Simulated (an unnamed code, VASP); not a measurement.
## Te2Mo in two plane-wave programs

Wanted: the spread between two codes on one cell, functional and k mesh.

Calculated with the unnamed code; plane waves, with VASP 6.6.1 beside it; zone-centre phonons at PBEsol and relaxation of cell and atoms at r2SCAN.

### Step 1. Starting point

The structure is hexagonal, space group P6_3/mmc (No. 194). The conventional cell has a = 3.494 Å, b = 3.494 Å, c = 13.998 Å, α = 90.00°, β = 90.00°, γ = 120.00°. Nearest to Te lie 3 Mo at 2.71 Å. Mo has 6 Te at 2.71 Å nearest. Farther neighbours and most contacts between anions are not listed.

### Step 2. The unnamed code: zone-centre phonons, PBEsol

The unnamed code runs on its default PAW (the set named soft_2) files.

Second derivatives magnify differences that forces hide, and they need a tight electronic threshold.

input.yaml reads:

```yaml
crystal:
  lattice:
    - [3.4940891128, 0.0, 0.0]
    - [-1.7470445564, 3.0259699348, 0.0]
    - [0.0, 0.0, 13.9982596966]
  atoms:
    - { symbol: Te, position: [0.6666666667, 0.3333333333, 0.3791054946] }
    - { symbol: Te, position: [0.3333333333, 0.6666666667, 0.8791054946] }
    - { symbol: Te, position: [0.6666666667, 0.3333333333, 0.1208945054] }
    - { symbol: Te, position: [0.3333333333, 0.6666666667, 0.6208945054] }
    - { symbol: Mo, position: [0.6666666667, 0.3333333333, 0.75] }
    - { symbol: Mo, position: [0.3333333333, 0.6666666667, 0.25] }
hamiltonian:
  xc: pbesol
  pseudopotentials: { kind: paw }
kpoints:
  mp_grid: { grid: [8, 8, 2] }
scf:
  occupations: { method: gaussian, width: 0.03 }
phonons:
  method: dfpt
  qpoints: [[0, 0, 0]]
```

The run is started by

```
dft run input.yaml --threads 4 --pin off --max-ram 9216MiB --backend cpu --events-out ev --progress --plain --runs-dir out
```

Numbers of over 12 decimals in the logs are rounded to 6 here.

Output:

```text
Engine: dft, aarch64-unknown-linux-gnu
Pseudopotentials: kind: paw
Pseudopotential: Te, paw, valence charge 16, recommended cutoff 420 eV (normal), Te.paw
Pseudopotential: Mo, paw, valence charge 14, recommended cutoff 420 eV (normal), Mo.paw
Functional definition: PBEsol
  exchange = pbesol_x
  correlation = pbesol_c
Crystal: 6 atoms, lattice volume = 148.004 Å³
Basis set: ecut = 420 eV, 2849 PW (Γ), exchange–correlation on 48×48×192 points (8 copies of the dense FFT grid, shifted against one another)
Bands: 56, of which v1, the nominal top of the filled ones, is band 46 counted from 1 (45 counted from 0)
Symmetry: 24 space group operations
k-points: 42 of 128 (irreducible under 2 space group operations, time reversal used)
Non-local potential: Te, projectors of the file, l = 0: 2, l = 1: 2, l = 2: 2, l = 3: 2
Non-local potential: Mo, projectors of the file, l = 0: 3, l = 1: 2, l = 2: 2, l = 3: 1
PAW form: soft (Blöchl's): semilocal exchange-correlation on the pseudo side does not see the compensation charge
PAW frozen core: Te, regenerated for the run's functional, and the local potential with it (the file was generated under x = pbe(κ = 0.804, μ = 0.219515), c = pbe(β = 0.066725))
PAW frozen core: Mo, regenerated for the run's functional, and the local potential with it (the file was generated under x = pbe(κ = 0.804, μ = 0.219515), c = pbe(β = 0.066725))
PAW one-centre angular grid: Te, 590 points (default); XC on 64 Gauss nodes
PAW one-centre angular grid: Mo, 590 points (default); XC on 64 Gauss nodes
Initial density: superposition of atomic densities (neutral atoms: chi_scale 0, normalization atom), corrected by the library's trained network
Initial wavefunctions: pseudopotential atomic-orbital guess
Functional: x = pbesol(κ = 0.804, μ = 0.123457), c = pbesol(β = 0.046)
SCF iter   1: F=—  HF=-37402.713894 eV  |F-HF|=—  |Δ(HF+E_count)|=         —  Δρ=5.56e-3  dr2=3.65e-2  ethr=1.77e-3  ⟨swp⟩=7.6  Hψ=9182  notcnv=0  defer=4
preconditioner: auto → Resta (q_TF=auto, 2.520 Å⁻¹)  ε∞=6.9  [insulator: Δε(μ)=0.811 eV  Ē_g=7.554 eV  σ=0.030 eV  W_gap=1.00  n_scr=52 (ndim 8)  ℏωp=18.3 eV  f_vac=0.021  D(μ)=0.00/eV (n_scr^D=0)  ε∞_Penn≈6.9]
SCF iter   2: F=—  HF=-37402.714600 eV  |F-HF|=—  |Δ(HF+E_count)|=   7.06e-4  Δρ=2.90e-3  dr2=1.14e-2  ethr=3.97e-5  ⟨swp⟩=2.4  Hψ=3801  notcnv=0  defer=115
SCF iter   3: F=—  HF=-37402.715048 eV  |F-HF|=—  |Δ(HF+E_count)|=   4.48e-4  Δρ=1.73e-3  dr2=2.05e-3  ethr=1.24e-5  ⟨swp⟩=2.0  Hψ=2700  notcnv=0  defer=115
SCF iter   4: F=—  HF=-37402.715814 eV  |F-HF|=—  |Δ(HF+E_count)|=   7.66e-4  Δρ=7.66e-4  dr2=4.14e-4  ethr=2.22e-6  ⟨swp⟩=1.5  Hψ=2328  notcnv=0  defer=115
SCF iter   5: F=—  HF=-37402.716015 eV  |F-HF|=—  |Δ(HF+E_count)|=   2.02e-4  Δρ=1.70e-4  dr2=4.23e-5  ethr=4.50e-7  ⟨swp⟩=2.3  Hψ=3249  notcnv=0  defer=115
SCF iter   6: F=—  HF=-37402.716033 eV  |F-HF|=—  |Δ(HF+E_count)|=   1.83e-5  Δρ=2.72e-5  dr2=1.13e-6  ethr=4.60e-8  ⟨swp⟩=2.0  Hψ=2918  notcnv=0  defer=115
SCF iter   7: F=—  HF=-37402.716029 eV  |F-HF|=—  |Δ(HF+E_count)|=   4.13e-6  Δρ=7.94e-6  dr2=1.54e-7  ethr=1.23e-9  ⟨swp⟩=2.0  Hψ=3067  notcnv=0  defer=115
SCF iter   8: F=—  HF=-37402.716029 eV  |F-HF|=—  |Δ(HF+E_count)|=   3.12e-8  Δρ=1.18e-6  dr2=2.42e-9  ethr=1.68e-10  ⟨swp⟩=2.0  Hψ=2804  notcnv=0  defer=115
SCF iter   9: F=—  HF=-37402.716029 eV  |F-HF|=—  |Δ(HF+E_count)|=  4.87e-10  Δρ=3.92e-7  dr2=3.15e-10  ethr=2.63e-12  ⟨swp⟩=2.0  Hψ=3076  notcnv=0  defer=115
SCF iter  10: F=-37402.716029 eV  HF=-37402.716029 eV  |F-HF|=7.28e-12  |Δ(HF+E_count)|=  1.46e-11  Δρ=7.04e-8  dr2=8.84e-12  ethr=1.00e-12  ⟨swp⟩=10.9  Hψ=12050  notcnv=0
SCF 1 converged in 10 iterations: F = -37402.716029 eV  dr2 = 8.84e-12
  greatest PAW one-centre occupation: 0.999 electrons in one spin orbital (limit 2), on the Mo atom at site 5 (counted from 0), in its partial waves of l = 0
DFPT response loops at Γ: preconditioner auto → Resta (q_TF=auto, 2.520 Å⁻¹)  ε∞=8.6 (no band partly filled); β = 1.00, the filter's whole step (`scf.mixing.beta` (0.50) is not read by the response loops at its default; to damp them type it under 1.00, their step now; it binds the ground state too); Broyden in place of MSR1
SCF converged after 10 iterations
Free energy (F): -37402.716029 eV
Harris-Foulkes:  -37402.716029 eV  (|F-HF|=7.28e-12)
Internal energy: -37402.716029 eV  (E = F + TS)
E sigma→0 (E₀):  -37402.716029 eV
Fermi energy:    12.898984 eV
--- Per-component energies (eV) ---
  E_band       = -1135.572395
  E_kinetic    = 1611.819050
  E_local      = -7357.678161  (includes V_loc(G=0)·N_el)
  E_nonlocal   = -939.205226
  E_hartree    = 4120.458062
  E_xc         = -860.972278
  E_vxc        = -877.241253  (∫ρ·V_xc dr)
  E_paw        = -24628.669637  (= ΣΔE_a)
  E_vpaw       = -1814.182324  (= ΣTr[D̂ρ^β])
  E_aug_tail   = -0.000621  (compensation charges beyond the density's cutoff)
  E_ewald      = -9350.385077
  E_core_change = 1.917859  (= ΣΔE_core)
  E_smearing   = -0.000000  (= −TS)
  E_closure    = 0.000000  (closes the sum)
  Σ components = -37402.716029   (vs F -37402.716029, Δ=0.00e0)
--- Band table (eV; the first three rows and the last of 42) ---
  k-point 0: bands = [... 42 lower, 11.5523, 11.5523, 12.1436, 12.4932, 15.5227, 15.5227, 15.6553, 15.6553, ... 6 higher]
  k-point 1: bands = [... 42 lower, 11.5355, 11.5355, 12.4038, 12.4038, 15.5608, 15.5608, 15.5608, 15.5608, ... 6 higher]
  k-point 2: bands = [... 42 lower, 11.4513, 11.4616, 12.2674, 12.3939, 14.8294, 14.9103, 14.9251, 14.9686, ... 6 higher]
  k-point 41: bands = [... 42 lower, 10.8397, 10.8397, 12.0292, 12.0292, 13.7618, 13.7618, 14.1857, 14.1857, ... 6 higher]
--- Phonons (Γ-DFPT): 4 representative perturbations + reference, on 42 of 128 k-points (Σ response iterations 13) ---
  k mesh reduced under 2 symmetry operations, with k and −k counted as one. Each operation leaves every solved perturbation unchanged. A smaller set is not used because it would not reduce the number of displacements times k-points to solve
  ASR residual: 2.215e-4 → 0.000e0 eV/Å²; symmetrization residual: 5.168e-5 eV/Å²
  ASR residual per site (eV/Å²): 1.02e-4 1.02e-4 1.02e-4 1.02e-4 2.21e-4 2.21e-4
  Γ frequencies (cm⁻¹): 0.00 0.00 0.00 25.69 25.69 32.73 117.10 117.10 118.91 118.91 171.31 173.64 235.55 235.55 235.65 235.65 285.96 291.12
  non-analytic LO–TO correction: not included (Born effective charges unavailable; polar crystals: no LO–TO splitting at Γ)
--- Phonons (arbitrary-q DFPT): 1 explicit q-point ---
  q = [0, 0, 0] (of the zone-centre solve; hermiticity 4.67e-6, symmetrization 4.49e-7): -0.00 -0.00 0.00 25.69 25.69 32.73 117.10 117.10 118.91 118.91 171.31 173.64 235.55 235.55 235.65 235.65 285.96 291.12
  sum rule: each row above includes the acoustic sum rule's correction from the zone centre's row sums; it moved no ω² by more than (0.79 cm⁻¹)²
```

Wall time 51 s (4 threads of Arm Neoverse V1, shared host); peak memory 1.4 GiB; 3.2 min of CPU time.

Reading the cycles: dr2 is the Hartree energy of the density residual (eV), the measure of convergence; HF is the Harris–Foulkes estimate of the energy, which meets the free energy F at convergence.

(Continued in part 2 of 3.)

[Lines on the potential files, build, host, timing and source positions are cut from VASP's logs without a mark.]

[Logs are printed without paths, hosts, clocks, repeated set-up lines and the standing remarks that a program may print on its own settings, such as how far it seeks lower states.]

[Hosts, paths, dates, database ids (printed as entryN), source tags and the programs' standing remarks are cut or masked in the printed files.]
